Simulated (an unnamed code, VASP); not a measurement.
# Cross-check of PrIO between VASP and the unnamed code

One calculation is typed for both programs; each brings its own data sets. How far apart do they land? Of the first pair: The structure shown is the start of the unnamed-code relaxation below; VASP solves that cell, so the two are compared at the walk's first step.

Calculated with the unnamed code; plane waves, with VASP 6.6.1 beside it; PBEsol with D3(BJ).

## 1. The starting structure

The cell holds 6 atoms: 2 I, 2 Pr and 2 O. Its edges and angles: a = 4.086 Å, b = 4.086 Å, c = 39.200 Å, α = 90.0°, β = 90.0°, γ = 90.0°. It derives from PrIO. Vacuum lies along c.

## 2. The unnamed code: relaxation, PBEsol with D3(BJ)

The unnamed code runs on its default PAW (the set named soft_2) files.

The two programs are compared at the cell with which this relaxation starts, whose forces are those of its first step.

Contents of input.yaml:

```yaml
crystal:
  lattice:
    - [4.086, 0.0, 0.0]
    - [0.0, 4.086, 0.0]
    - [0.0, 0.0, 39.2]
  atoms:
    - { symbol: I, position: [0.0, 0.5, 0.4233383658] }
    - { symbol: Pr, position: [0.5, 0.0, 0.4693820917] }
    - { symbol: O, position: [0.5, 0.5, 0.5] }
    - { symbol: O, position: [0.0, 0.0, 0.5] }
    - { symbol: Pr, position: [0.0, 0.5, 0.5306179083] }
    - { symbol: I, position: [0.5, 0.0, 0.5766616342] }
  periodic: [true, true, false]
kpoints:
  mp_grid: { grid: [6, 6, 1] }
hamiltonian:
  xc: pbesol
  dispersion: d3bj
scf:
  occupations: { method: fermi_dirac, width: 0.02 }
relax:
  f_tol: 0.01
  max_steps: 100
  cell: {}
output:
  write_density: true
  write_potential: true
  elf: true
  volumetric_format: npy
```

Command:

```bash
> dft run input.yaml --threads 4 --pin off --max-ram 17510MiB --backend cpu --events-out ev --progress --plain --runs-dir out
```

Numbers of over 12 decimals in the logs are rounded to 6 here.

Output:

```text
band count auto-derived: 53 (N_el = 72.0; filled up to band 36; 44 by the electrons, moments and atoms)
Engine: dft, aarch64-unknown-linux-gnu
Pseudopotentials: kind: paw
Pseudopotential: I, paw, valence charge 17, recommended cutoff 420 eV (normal), I.paw
Pseudopotential: Pr, paw, valence charge 13, recommended cutoff 420 eV (normal), Pr.paw
Pseudopotential: O, paw, valence charge 6, recommended cutoff 420 eV (normal), O.paw
Functional definition: PBEsol
  exchange = pbesol_x
  correlation = pbesol_c
Crystal: 6 atoms, lattice volume = 654.460 Å³
Basis set: ecut = 420 eV, 12819 PW (Γ), exchange–correlation on 60×60×540 points (8 copies of the dense FFT grid, shifted against one another)
Bands: 53, of which v1, the nominal top of the filled ones, is band 36 counted from 1 (35 counted from 0)
Symmetry: 16 space group operations
Space group: P4/nmm (ITA 129), of the structure as read, at distance tolerance 8.7e-5 Å
k-points: 10 of 36
Non-local potential: I, projectors of the file, l = 0: 2, l = 1: 2, l = 2: 2, l = 3: 2
Non-local potential: Pr, projectors of the file, l = 0: 3, l = 1: 2, l = 2: 2, l = 3: 3
Non-local potential: O, projectors of the file, l = 0: 2, l = 1: 2, l = 2: 1
PAW form: soft (Blöchl's): semilocal exchange-correlation on the pseudo side does not see the compensation charge
PAW frozen core: I, regenerated for the run's functional, and the local potential with it (the file was generated under x = pbe(κ = 0.804, μ = 0.219515), c = pbe(β = 0.066725))
PAW frozen core: Pr, regenerated for the run's functional, and the local potential with it (the file was generated under x = pbe(κ = 0.804, μ = 0.219515), c = pbe(β = 0.066725))
PAW frozen core: O, regenerated for the run's functional, and the local potential with it (the file was generated under x = pbe(κ = 0.804, μ = 0.219515), c = pbe(β = 0.066725))
PAW one-centre angular grid: I, 590 points (default); XC on 64 Gauss nodes
PAW one-centre angular grid: Pr, 590 points (default); XC on 64 Gauss nodes
PAW one-centre angular grid: O, 110 points (default); XC on 64 Gauss nodes
Initial density: superposition of atomic densities (neutral atoms: chi_scale 0, normalization atom), corrected by the library's trained network
Initial wavefunctions: pseudopotential atomic-orbital guess
Functional: x = pbesol(κ = 0.804, μ = 0.123457), c = pbesol(β = 0.046)
SCF iter   1: F=—  HF=-29679.856388 eV  |F-HF|=—  |Δ(HF+E_count)|=         —  Δρ=7.29e-3  dr2=2.12e-1  ethr=1.77e-3  ⟨swp⟩=13.9  Hψ=3043  notcnv=0  defer=2
preconditioner: auto → LDOS  [metal: Δε(μ)=0.004 eV  Ē_g=9.301 eV  σ=0.020 eV  W_gap=0.05  n_scr=74 (ndim 8)  ℏωp=9.7 eV  f_vac=0.753  D(μ)=67.65/eV (n_scr^D=856)  β→1.0]
SCF iter   2: F=—  HF=-29680.618655 eV  |F-HF|=—  |Δ(HF+E_count)|=   7.62e-1  Δρ=2.90e-2  dr2=2.18e0  ethr=2.94e-4  ⟨swp⟩=4.7  Hψ=1432  notcnv=0  defer=10  recentre
SCF iter   3: F=—  HF=-29679.823969 eV  |F-HF|=—  |Δ(HF+E_count)|=   7.95e-1  Δρ=4.69e-3  dr2=6.18e-2  ethr=2.94e-4  ⟨swp⟩=3.9  Hψ=1148  notcnv=0  defer=10
SCF iter   4: F=—  HF=-29679.823512 eV  |F-HF|=—  |Δ(HF+E_count)|=   4.57e-4  Δρ=4.79e-3  dr2=5.33e-2  ethr=8.59e-5  ⟨swp⟩=3.1  Hψ=1008  notcnv=0  defer=10
SCF iter   5: F=—  HF=-29679.814916 eV  |F-HF|=—  |Δ(HF+E_count)|=   8.60e-3  Δρ=5.62e-4  dr2=1.78e-3  ethr=7.40e-5  ⟨swp⟩=2.3  Hψ=658  notcnv=0  defer=10
SCF iter   6: F=—  HF=-29679.815638 eV  |F-HF|=—  |Δ(HF+E_count)|=   7.23e-4  Δρ=1.16e-3  dr2=3.47e-3  ethr=2.47e-6  ⟨swp⟩=2.6  Hψ=937  notcnv=0  defer=10
SCF iter   7: F=—  HF=-29679.815702 eV  |F-HF|=—  |Δ(HF+E_count)|=   6.39e-5  Δρ=1.05e-3  dr2=2.75e-3  ethr=2.47e-6  ⟨swp⟩=1.6  Hψ=602  notcnv=0  defer=10
SCF iter   8: F=—  HF=-29679.815415 eV  |F-HF|=—  |Δ(HF+E_count)|=   2.88e-4  Δρ=2.22e-4  dr2=1.92e-4  ethr=2.47e-6  ⟨swp⟩=1.4  Hψ=599  notcnv=0  defer=10
SCF iter   9: F=—  HF=-29679.815412 eV  |F-HF|=—  |Δ(HF+E_count)|=   3.03e-6  Δρ=1.81e-4  dr2=1.27e-4  ethr=2.66e-7  ⟨swp⟩=2.8  Hψ=883  notcnv=0  defer=10
SCF iter  10: F=—  HF=-29679.815402 eV  |F-HF|=—  |Δ(HF+E_count)|=   9.63e-6  Δρ=6.17e-5  dr2=3.14e-5  ethr=1.77e-7  ⟨swp⟩=2.0  Hψ=605  notcnv=0  defer=10
[...]
SCF iter   2: F=—  HF=-29680.145843 eV  |F-HF|=—  |Δ(HF+E_count)|=   1.42e-4  Δρ=5.02e-5  dr2=5.36e-6  ethr=1.24e-10  ⟨swp⟩=6.7  Hψ=2221  notcnv=0
SCF iter   3: F=—  HF=-29680.145842 eV  |F-HF|=—  |Δ(HF+E_count)|=   8.99e-7  Δρ=1.02e-5  dr2=2.46e-7  ethr=1.24e-10  ⟨swp⟩=2.1  Hψ=790  notcnv=0
SCF iter   4: F=—  HF=-29680.145842 eV  |F-HF|=—  |Δ(HF+E_count)|=   3.86e-8  Δρ=2.34e-6  dr2=2.09e-8  ethr=1.24e-10  ⟨swp⟩=2.7  Hψ=829  notcnv=0
SCF iter   5: F=—  HF=-29680.145842 eV  |F-HF|=—  |Δ(HF+E_count)|=   5.00e-9  Δρ=1.30e-6  dr2=9.60e-9  ethr=2.90e-11  ⟨swp⟩=3.1  Hψ=964  notcnv=0
SCF iter   6: F=—  HF=-29680.145842 eV  |F-HF|=—  |Δ(HF+E_count)|=  6.73e-10  Δρ=8.62e-7  dr2=5.38e-9  ethr=1.33e-11  ⟨swp⟩=2.3  Hψ=707  notcnv=0
SCF iter   7: F=—  HF=-29680.145842 eV  |F-HF|=—  |Δ(HF+E_count)|=   4.15e-9  Δρ=6.34e-7  dr2=3.44e-9  ethr=7.47e-12  ⟨swp⟩=2.7  Hψ=757  notcnv=0
SCF iter   8: F=—  HF=-29680.145842 eV  |F-HF|=—  |Δ(HF+E_count)|=   1.01e-9  Δρ=4.52e-7  dr2=1.33e-9  ethr=4.77e-12  ⟨swp⟩=1.8  Hψ=574  notcnv=0
SCF iter   9: F=—  HF=-29680.145842 eV  |F-HF|=—  |Δ(HF+E_count)|=  2.29e-10  Δρ=1.22e-7  dr2=1.18e-10  ethr=1.85e-12  ⟨swp⟩=2.9  Hψ=847  notcnv=0
SCF iter  10: F=—  HF=-29680.145842 eV  |F-HF|=—  |Δ(HF+E_count)|=  3.27e-11  Δρ=8.76e-8  dr2=3.87e-11  ethr=1.00e-12  ⟨swp⟩=2.3  Hψ=784  notcnv=0
SCF iter  11: F=-29680.145842 eV  HF=-29680.145842 eV  |F-HF|=8.00e-11  |Δ(HF+E_count)|=  1.46e-11  Δρ=6.35e-8  dr2=2.19e-11  ethr=1.00e-12  ⟨swp⟩=11.2  Hψ=3088  notcnv=0
SCF 8 converged in 11 iterations: F = -29680.145842 eV  dr2 = 2.19e-11
relax step   8: F+E_penalty+E_count = -29680.14584210 eV  Δ(F+E_penalty+E_count) = +4.497e-4 eV  max|allowed force component| = 3.660e-4 eV/Å  Δτ_max = 0.0000 Å  P = -0.009 N/m  Ω = 603.785 Å³  fix = [c, alpha, beta]  reactions: c +0.000 N/m  stress off target by 8.92e-3 N/m on what of the cell is left free  SCF on the basis re-selected at this cell (its energy is not comparable with the rows above)  (11 SCF iters)
basis re-selected at this cell: Δ(F+E_penalty+E_count) = +4.497e-4 eV, ΔP = -0.003 N/m vs the last step (what re-selecting the basis moved, of the pressure what is left beyond the Pulay correction that the steps carried, after the strain that the cell walked since its last selection, with what the two solves' SCF thresholds leave and, on support functions, any second-order correction that the steps lacked; it is no m [...]
WARN: The output density's exchange-correlation potential varies sharply where the density is thin. Do not read a vacuum level from v_tot or v_xc, or from such a field of the output density. On a cell that repeats whose density bears no net charge and no dipole along the vacuum's axis use v_es (v_loc + v_h of the components); under efield.dipole_correction with no amplitude use v_es + v_field, which holds any externa [...]
SCF converged after 11 iterations
Free energy (F): -29680.145842 eV
Harris-Foulkes:  -29680.145842 eV  (|F-HF|=8.00e-11)
Internal energy: -29680.067562 eV  (E = F + TS)
E sigma→0 (E₀):  -29680.106702 eV
Entropy (-TS):   -0.078280 eV (-13.047 meV/atom)
Fermi energy:    -3.975931 eV
--- Per-component energies (eV) ---
  E_band       = -1803.770649
  E_kinetic    = 1429.927283
  E_local      = -225197.509170  (includes V_loc(G=0)·N_el)
  E_nonlocal   = 38.634546
  E_hartree    = 111886.650892
  E_xc         = -851.134446
  E_vxc        = -942.510280  (∫ρ·V_xc dr)
  E_paw        = -20877.118034  (= ΣΔE_a)
  E_vpaw       = -905.619739  (= ΣTr[D̂ρ^β])
  E_aug_tail   = 0.004954  (compensation charges beyond the density's cutoff)
  E_ewald      = 103890.408330
  E_disp       = -1.417749  (pairwise vdW)
  E_core_change = 1.485832  (= ΣΔE_core)
  E_smearing   = -0.078280  (= −TS)
  E_closure    = 0.000000  (closes the sum)
  Σ components = -29680.145842   (vs F -29680.145842, Δ=0.00e0)
--- Forces (eV/Å), atoms counted from 1 ---
  atom   1  I      0.00000000     0.00000000    -0.00036604
  atom   2  Pr     0.00000000     0.00000000     0.00027645
  atom   3  O      0.00000000     0.00000000    -0.00000000
  atom   4  O      0.00000000     0.00000000     0.00000000
  atom   5  Pr     0.00000000     0.00000000    -0.00027645
  atom   6  I      0.00000000     0.00000000     0.00036604
  max |Σ_I F_I| component: 0.00e0 eV/Å
--- 2D stress c σ (N/m, compression-positive) ---
       -0.008918       0.000000       0.000000
        0.000000      -0.008918       0.000000
        0.000000       0.000000       0.000000
  P = ½ c Tr σ = -0.0089 N/m
--- Band table (eV; the first three rows and the last of 10) ---
  k-point 0: bands = [... 32 lower, -6.4036, -6.4036, -4.1733, -4.0896, -4.0695, -3.8692, -3.8692, -3.8085, ... 13 higher]
  k-point 1: bands = [... 32 lower, -6.6116, -6.4005, -4.0751, -4.0187, -3.9908, -3.9046, -3.8646, -3.8541, ... 13 higher]
  k-point 2: bands = [... 32 lower, -6.6127, -6.4306, -4.0395, -3.9717, -3.9379, -3.9317, -3.9082, -3.8554, ... 13 higher]
  k-point 9: bands = [... 32 lower, -7.2598, -7.2598, -3.9937, -3.9937, -3.9177, -3.9177, -3.8997, -3.8997, ... 13 higher]
  the weakly bound empty levels are not read free of the cell's end (no_gap_told)
--- Relaxed structure (6 steps of the walk, 6 accepted, 2 SCFs on fresh bases) ---
  F+E_penalty+E_count = -29680.14584210 eV   max|allowed force component| = 3.660e-4 eV/Å   (the final SCF, on the basis selected at the relaxed cell)
  cell:  # Å, volume = 603.7853 Å³
    - [3.924626, 0, 0.0]
    - [0, 3.924626, 0.0]
    - [0.0, 0.0, 39.2]
  atoms:
    - { symbol: I, position: [0, 0.5, 0.423200] }
    - { symbol: Pr, position: [0.5, 0, 0.470072] }
    - { symbol: O, position: [0.5, 0.5, 0.5] }
    - { symbol: O, position: [0, 0, 0.5] }
    - { symbol: Pr, position: [0, 0.5, 0.529928] }
    - { symbol: I, position: [0.5, 0, 0.576800] }
```

Run time: 57 s. Hardware: 4 threads of Arm Neoverse V2, shared host; peak memory 1.3 GiB.

## 3. VASP: single point, PBEsol with D3(BJ), start cell, pair 1

The same cell, functional, mesh and smearing now go to VASP, with its own data sets.

Lines of VASP's logs that name or quote its potential files are left out.

Contents of INCAR:

```
SYSTEM = PrIO
PREC = Accurate
ENCUT = 520
EDIFF = 1E-06
NELM = 200
ISMEAR = -1
SIGMA = 0.02
LREAL = .FALSE.
ALGO = Normal
GGA = PS
IVDW = 12
NBANDS = 32
LASPH = .TRUE.
LORBIT = 11
LWAVE = .FALSE.
LCHARG = .FALSE.
ISIF = 2
LDIPOL = .TRUE.
IDIPOL = 3
DIPOL = 0.5 0.5 0.5
LVHAR = .TRUE.
GGA_COMPAT = .FALSE.
LMAXMIX = 6
NELMDL = -8
KPAR = 2
```

Contents of POSCAR:

```
PrIO
1.0
    4.0860000000      0.0000000000      0.0000000000
    0.0000000000      4.0860000000      0.0000000000
    0.0000000000      0.0000000000     39.2000000000
I Pr O
2 2 2
Direct
    0.0000000000      0.5000000000      0.4233383673
    0.5000000000      0.0000000000      0.5766616327
    0.5000000000      0.0000000000      0.4693820918
    0.0000000000      0.5000000000      0.5306179082
    0.5000000000      0.5000000000      0.5000000000
    0.0000000000      0.0000000000      0.5000000000
```

Contents of KPOINTS:

```
Automatic mesh
0
Gamma
6 6 1
0 0 0
```

Potentials, in the order of the species: I, Pr and O (PBE family, release 64).

Command:

```bash
> mpirun -np 2 vasp_std
```

Output:

```text
[banner, memory and clock lines left out]
running    2 mpi-ranks, on    1 nodes
 distrk:  each k-point on    1 cores,    2 groups
 distr:  one band on    1 cores,    1 groups

 POSCAR found type information on POSCAR I PrO
 POSCAR found :  3 types and       6 ions
|                                                                             |
|               ----> ADVICE to this user running VASP <----                  |
|                                                                             |
|     You enforced a specific xc type in the INCAR file but a different       |
|     [... a line on the potential file left out ...]
|     I HOPE YOU KNOW WHAT YOU ARE DOING!                                     |
|                                                                             |

 LDA part: xc-table for (Slater+PW92), standard interpolation
 POSCAR, INCAR and KPOINTS ok, starting setup
 FFT: planning ... GRIDC
 FFT: planning ... GRID_SOFT
 FFT: planning ... GRID
 WAVECAR not read
 entering main loop
       N       E                     dE             d eps       ncg     rms          rms(c)
DAV:   1     0.854278897688E+03    0.85428E+03   -0.16179E+04   664   0.146E+03
DAV:   2     0.290259615458E+03   -0.56402E+03   -0.54301E+03   816   0.371E+02
DAV:   3     0.386509225295E+02   -0.25161E+03   -0.24178E+03  1280   0.299E+02
DAV:   4    -0.418864744457E+02   -0.80537E+02   -0.79773E+02  1256   0.181E+02
DAV:   5    -0.478857200684E+02   -0.59992E+01   -0.59767E+01  1056   0.518E+01
DAV:   6    -0.489126522149E+02   -0.10269E+01   -0.10242E+01  1224   0.284E+01
DAV:   7    -0.491360186402E+02   -0.22337E+00   -0.22177E+00  1016   0.696E+00
DAV:   8    -0.492281178077E+02   -0.92099E-01   -0.91498E-01  1240   0.526E+00    0.424E+01
DAV:   9    -0.472891305847E+02    0.19390E+01   -0.17498E+02  1096   0.109E+02    0.581E+01
DAV:  10    -0.401364866899E+02    0.71526E+01   -0.21465E+02  1216   0.229E+02    0.420E+01
DAV:  11    -0.413411935349E+02   -0.12047E+01   -0.14150E+01  1024   0.243E+01    0.263E+01
DAV:  12    -0.406255429664E+02    0.71565E+00   -0.13503E+01  1048   0.447E+01    0.160E+01
DAV:  13    -0.420776873476E+02   -0.14521E+01   -0.10015E+01  1280   0.271E+01    0.197E+01
DAV:  14    -0.419558011836E+02    0.12189E+00   -0.25555E+00  1168   0.835E+00    0.143E+01
[...]
DAV:  53    -0.405195006024E+02   -0.33982E-05   -0.13237E-05   512   0.166E-02    0.203E-02
DAV:  54    -0.405194746008E+02    0.26002E-04   -0.16489E-05   536   0.154E-02    0.197E-02
DAV:  55    -0.405194820885E+02   -0.74877E-05   -0.12827E-05   504   0.133E-02    0.195E-02
DAV:  56    -0.405194790977E+02    0.29908E-05   -0.13138E-05   512   0.104E-02    0.195E-02
DAV:  57    -0.405195081239E+02   -0.29026E-04   -0.12742E-05   512   0.163E-02    0.163E-02
DAV:  58    -0.405195343694E+02   -0.26246E-04   -0.12504E-05   600   0.239E-02    0.111E-02
DAV:  59    -0.405195383227E+02   -0.39533E-05   -0.92570E-06   512   0.184E-02    0.831E-03
DAV:  60    -0.405195386306E+02   -0.30790E-06   -0.76506E-06   496   0.175E-02
   1 F= -.41818851E+02 E0= -.41770423E+02  d E =-.968559E-01
```

(Part 1 of 2 ends here.)

[Lines on the potential files, build, host, timing and source positions are cut from VASP's logs without a mark.]

[Logs are printed without paths, hosts, clocks, repeated set-up lines and the standing remarks that a program may print on its own settings, such as how far it seeks lower states.]

[Hosts, paths, dates, database ids (printed as entryN), source tags and the programs' standing remarks are cut or masked in the printed files.]

[VASP runs that did not converge can be left out without a line of their own.]
